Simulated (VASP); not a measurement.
# Si11BN16 (a cell with a defect) in VASP: a series of runs, part 2 of 2

VASP 6.6.1.

## 4. Single point, PBE

The input, INCAR:

```
SYSTEM = Si11BN16
PREC = Accurate
ENCUT = 520
EDIFF = 1E-6
ISMEAR = 0
SIGMA = 0.01
LREAL = .FALSE.
LASPH = .TRUE.
NELM = 120
ALGO = Normal
ISIF = 2
LWAVE = .FALSE.
LCHARG = .FALSE.
GGA = PE
NELECT = 128.0
NBANDS = 84
GGA_COMPAT = .FALSE.
```

The input, KPOINTS:

```
Automatic mesh
0
Gamma
  1 1 1
  0.25 0.25 0.25
```

The input, POSCAR:

```
Si11BN16
1.0
    7.6633883300      0.0000000000      0.0000000000
   -3.8316941700      6.6366889800      0.0000000000
    0.0000000000      0.0000000000      5.8522780000
Si N B
11 16 1
Direct
    0.2343738372      0.8311490207      0.3815133366
    0.4068697451      0.2319258407      0.1278812313
    0.8273737292      0.5940002846      0.1273766609
    0.1804957945      0.3997655997      0.3799702346
    0.5923035958      0.7676964956      0.3756228841
    0.7721611192      0.1753728242      0.1265193338
    0.2342329709      0.8310482048      0.8710203398
    0.8162748650      0.5848682820      0.6273485686
    0.1803974218      0.3995114009      0.8705877698
    0.5923500827      0.7677572915      0.8743282459
    0.7593244706      0.1760770877      0.6264927130
    0.3321342715      0.6655504696      0.3745172129
    0.6704814131      0.3337246687      0.1298988647
    0.9687365689      0.6695218997      0.3801508074
    0.2994576023      0.9689114393      0.1267194742
    0.6707465364      0.7006527695      0.1251498386
    0.3359877321      0.2943110620      0.3914576607
    0.0368101266      0.3257101421      0.1251648289
    0.6998049961      0.0295781246      0.3755103720
    0.3321063275      0.6654053939      0.8707658828
    0.6488517953      0.3262212061      0.6294215154
    0.9686278892      0.6690185519      0.8749525399
    0.3073956013      0.9836385116      0.6268357863
    0.6723586420      0.7041833580      0.6251824696
    0.3358785127      0.2937067207      0.8634588025
    0.0264472118      0.3291148289      0.6250797867
    0.6998140785      0.0296838658      0.8766483440
    0.4073055741      0.2270315977      0.6281785744
```

Run with:

```sh
cat potpaw_PBE.64/Si/POTCAR potpaw_PBE.64/N/POTCAR potpaw_PBE.64/B/POTCAR > POTCAR
mpirun -np 1 vasp_std > vasp.out
```

Wall time 4.9 min (1 thread of Intel Xeon 8259CL, shared host); peak memory 0.45 GiB.

It converged, with:

```yaml
Free_energy: -221.7263 eV
Largest_force: 0.155 eV/Å
```

Forces in eV/Å, atoms in the order of the input:
```
Si  -0.102 -0.108  0.043
Si  -0.018  0.087 -0.028
Si   0.027 -0.021  0.008
Si  -0.046  0.025 -0.006
Si   0.046 -0.087  0.018
Si   0.096  0.093 -0.036
Si  -0.091 -0.113  0.044
Si   0.019 -0.022 -0.001
Si  -0.024  0.025  0.005
Si   0.038 -0.088  0.024
Si   0.100  0.100 -0.044
N   -0.029 -0.009  0.108
N    0.004  0.009 -0.098
N    0.100  0.091 -0.071
N    0.024 -0.084 -0.045
N   -0.035  0.017  0.030
N    0.069 -0.030 -0.026
N   -0.087 -0.103  0.046
N   -0.033  0.095  0.027
N   -0.033  0.001  0.093
N    0.041  0.016 -0.079
N    0.096  0.109 -0.042
N    0.018 -0.109 -0.045
N   -0.026  0.003  0.028
N    0.034  0.002 -0.034
N   -0.097 -0.100  0.056
N   -0.028  0.088  0.048
B   -0.062  0.113 -0.024
```

Levels at points of the mesh, in eV from the Fermi level:
| k point | band 61 | band 62 | band 63 | band 64 | band 65 | band 66 | band 67 | band 68 |
| --- | --- | --- | --- | --- | --- | --- | --- | --- |
| (0.25, 0.25, 0.25) | -0.64 | -0.43 | -0.28 | -0.05 | 4.91 | 5.17 | 5.30 | 5.48 |

Caveat: the cell carries a net charge on a neutralising background, which shifts energy and pressure; the cell is charged against a uniform background, so pressure and absolute levels hang on convention.

## 5. Single point, PBE

The input, INCAR:

```
SYSTEM = Si11BN16
PREC = Accurate ; ENCUT = 520
EDIFF = 1E-6 ; ISMEAR = 0
SIGMA = 0.01 ; LREAL = .False.
LASPH = .True. ; NELM = 120
ALGO = Normal ; ISIF = 2
LWAVE = .False. ; LCHARG = .False.
GGA = PE ; NBANDS = 84
NELECT = 126.0 ; GGA_COMPAT = .False.
```

KPOINTS is that of step 4.

The input, POSCAR:

```
Si11BN16
1.0
    7.6633883300      0.0000000000      0.0000000000
   -3.8316941700      6.6366889800      0.0000000000
    0.0000000000      0.0000000000      5.8522780000
Si N B
11 16 1
Direct
    0.2293811748      0.8335773864      0.3775839616
    0.4086056804      0.2315130054      0.1243171639
    0.8260707110      0.5969899069      0.1265228543
    0.1803381948      0.4032284339      0.3765764988
    0.5908171237      0.7696592659      0.3741644622
    0.7753050356      0.1738045089      0.1259843794
    0.2292226274      0.8334282123      0.8678284644
    0.8156553229      0.5890756018      0.6260809782
    0.1805728057      0.4034489748      0.8665447469
    0.5906908245      0.7698550374      0.8736569443
    0.7621389412      0.1735395934      0.6256892645
    0.3303554406      0.6693036102      0.3695949084
    0.6714654941      0.3333927864      0.1312567739
    0.9653362453      0.6693426844      0.3787975469
    0.2948494253      0.9707900439      0.1225955585
    0.6622860153      0.6952676674      0.1242248848
    0.3409396813      0.2987383152      0.3899085280
    0.0402739070      0.3251369421      0.1217140917
    0.6998813786      0.0302993805      0.3752451702
    0.3303185004      0.6695128571      0.8652404159
    0.6468590613      0.3248726751      0.6281784321
    0.9646926902      0.6683482635      0.8730589933
    0.3030059619      0.9865753669      0.6228958097
    0.6645573719      0.7000437647      0.6242897204
    0.3421752070      0.2992040035      0.8577741731
    0.0281958927      0.3301176514      0.6217619587
    0.7001552545      0.0307607934      0.8764344147
    0.4069735061      0.2263687600      0.6236537554
```

Run with:

```sh
cat potpaw_PBE.64/Si/POTCAR potpaw_PBE.64/N/POTCAR potpaw_PBE.64/B/POTCAR > POTCAR
mpirun -np 1 vasp_std > vasp.out
```

Wall time 5.8 min (1 thread of Intel Xeon 8259CL, shared host); peak memory 0.44 GiB.

It converged, with:

```
Free energy   : -233.2844 eV
Largest force : 0.349 eV/Å
```

Forces on the atoms (eV/Å):
```
Si  -0.011 -0.229 -0.030
Si  -0.208  0.279  0.022
Si  -0.135 -0.023 -0.059
Si   0.142 -0.015  0.019
Si   0.170 -0.276  0.039
Si   0.106  0.204 -0.020
Si  -0.059 -0.236  0.057
Si  -0.165  0.023 -0.047
Si   0.143 -0.037  0.027
Si   0.205 -0.270 -0.011
Si   0.147  0.187 -0.047
N   -0.163 -0.020  0.186
N    0.158  0.082 -0.200
N    0.125  0.112 -0.030
N    0.070 -0.147  0.039
N   -0.008  0.081 -0.031
N    0.062 -0.060 -0.022
N   -0.168 -0.110  0.057
N   -0.057  0.164 -0.050
N   -0.140 -0.028  0.180
N    0.094  0.050 -0.155
N    0.164  0.142 -0.011
N    0.080 -0.143  0.010
N    0.002  0.071 -0.016
N   -0.029 -0.063  0.005
N   -0.205 -0.108  0.080
N   -0.083  0.145 -0.043
B   -0.237  0.225  0.053
```

Levels at points of the mesh, in eV from the Fermi level:
| k point | band 61 | band 62 | band 63 | band 64 | band 65 | band 66 |
| --- | --- | --- | --- | --- | --- | --- |
| (0.25, 0.25, 0.25) | -0.38 | -0.20 | -0.07 | 0.15 | 5.43 | 5.64 |

Caveat: the cell carries a net charge on a neutralising background, which shifts energy and pressure; the cell is charged against a uniform background, so pressure and absolute levels hang on convention.

## 6. Single point, LDA

The input, INCAR:

```
PREC = Accurate
ENCUT = 520
EDIFF = 1E-6
ISMEAR = -1
SIGMA = 0.01
LREAL = False
LASPH = True
NELM = 120
ALGO = Normal
ISIF = 2
LWAVE = False
LCHARG = True
GGA = CA
LELF = True
LVHAR = True
NBANDS = 84
NELECT = 128.0
GGA_COMPAT = False
```

KPOINTS is that of step 5.

The input, POSCAR:

```
Si11BN16
1.0
    7.6633883346      0.0000000000      0.0000000000
   -3.8316941673      6.6366889768      0.0000000000
    0.0000000000      0.0000000000      5.8522779955
Si N B
11 16 1
Direct
    0.2343738372      0.8311490207      0.3815133366
    0.4068697451      0.2319258407      0.1278812313
    0.8273737292      0.5940002846      0.1273766609
    0.1804957945      0.3997655997      0.3799702346
    0.5923035958      0.7676964956      0.3756228841
    0.7721611192      0.1753728242      0.1265193338
    0.2342329709      0.8310482048      0.8710203398
    0.8162748650      0.5848682820      0.6273485686
    0.1803974218      0.3995114009      0.8705877698
    0.5923500827      0.7677572915      0.8743282459
    0.7593244706      0.1760770877      0.6264927130
    0.3321342715      0.6655504696      0.3745172129
    0.6704814131      0.3337246687      0.1298988647
    0.9687365689      0.6695218997      0.3801508074
    0.2994576023      0.9689114393      0.1267194742
    0.6707465364      0.7006527695      0.1251498386
    0.3359877321      0.2943110620      0.3914576607
    0.0368101266      0.3257101421      0.1251648289
    0.6998049961      0.0295781246      0.3755103720
    0.3321063275      0.6654053939      0.8707658828
    0.6488517953      0.3262212061      0.6294215154
    0.9686278892      0.6690185519      0.8749525399
    0.3073956013      0.9836385116      0.6268357863
    0.6723586420      0.7041833580      0.6251824696
    0.3358785127      0.2937067207      0.8634588025
    0.0264472118      0.3291148289      0.6250797867
    0.6998140785      0.0296838658      0.8766483440
    0.4073055741      0.2270315977      0.6281785744
```

Potentials or basis: VASP PAW LDA potentials, release 64 (Si, N, B).

Run with:

```sh
cat potpaw_LDA.64/Si/POTCAR potpaw_LDA.64/N/POTCAR potpaw_LDA.64/B/POTCAR > POTCAR
mpirun -np 1 vasp_std > vasp.out
```

It took 3.5 min on 1 thread of Intel Xeon 8259CL, shared host; peak memory 0.35 GiB.

Results (log left out):

```
Free energy   : -245.3533 eV
Largest force : 0.157 eV/Å
```

Forces in eV/Å, atoms in the order of the input:
```
Si  -0.086 -0.124  0.027
Si   0.041  0.060 -0.026
Si   0.012 -0.046  0.008
Si  -0.043  0.054  0.001
Si   0.022 -0.079  0.019
Si   0.073  0.108 -0.033
Si  -0.075 -0.128  0.052
Si  -0.005 -0.034 -0.001
Si  -0.022  0.054 -0.003
Si   0.014 -0.080  0.018
Si   0.081  0.111 -0.041
N   -0.005  0.003  0.122
N    0.011  0.013 -0.102
N    0.084  0.052 -0.078
N    0.051 -0.093 -0.042
N   -0.066  0.003  0.032
N    0.075 -0.011 -0.044
N   -0.088 -0.070  0.046
N   -0.067  0.107  0.020
N   -0.009  0.012  0.090
N    0.063  0.017 -0.083
N    0.080  0.071 -0.034
N    0.052 -0.132 -0.042
N   -0.072 -0.027  0.030
N    0.043  0.021 -0.020
N   -0.072 -0.071  0.056
N   -0.062  0.101  0.049
B   -0.029  0.108 -0.023
```

Levels at points of the mesh, in eV from the Fermi level:
| k point | band 62 | band 63 | band 64 | band 65 | band 66 | band 67 |
| --- | --- | --- | --- | --- | --- | --- |
| (0.25, 0.25, 0.25) | -0.64 | -0.48 | -0.25 | 4.57 | 4.83 | 4.95 |

Caveat: the cell carries a net charge on a neutralising background, which shifts energy and pressure; the cell is charged against a uniform background, so pressure and absolute levels hang on convention.
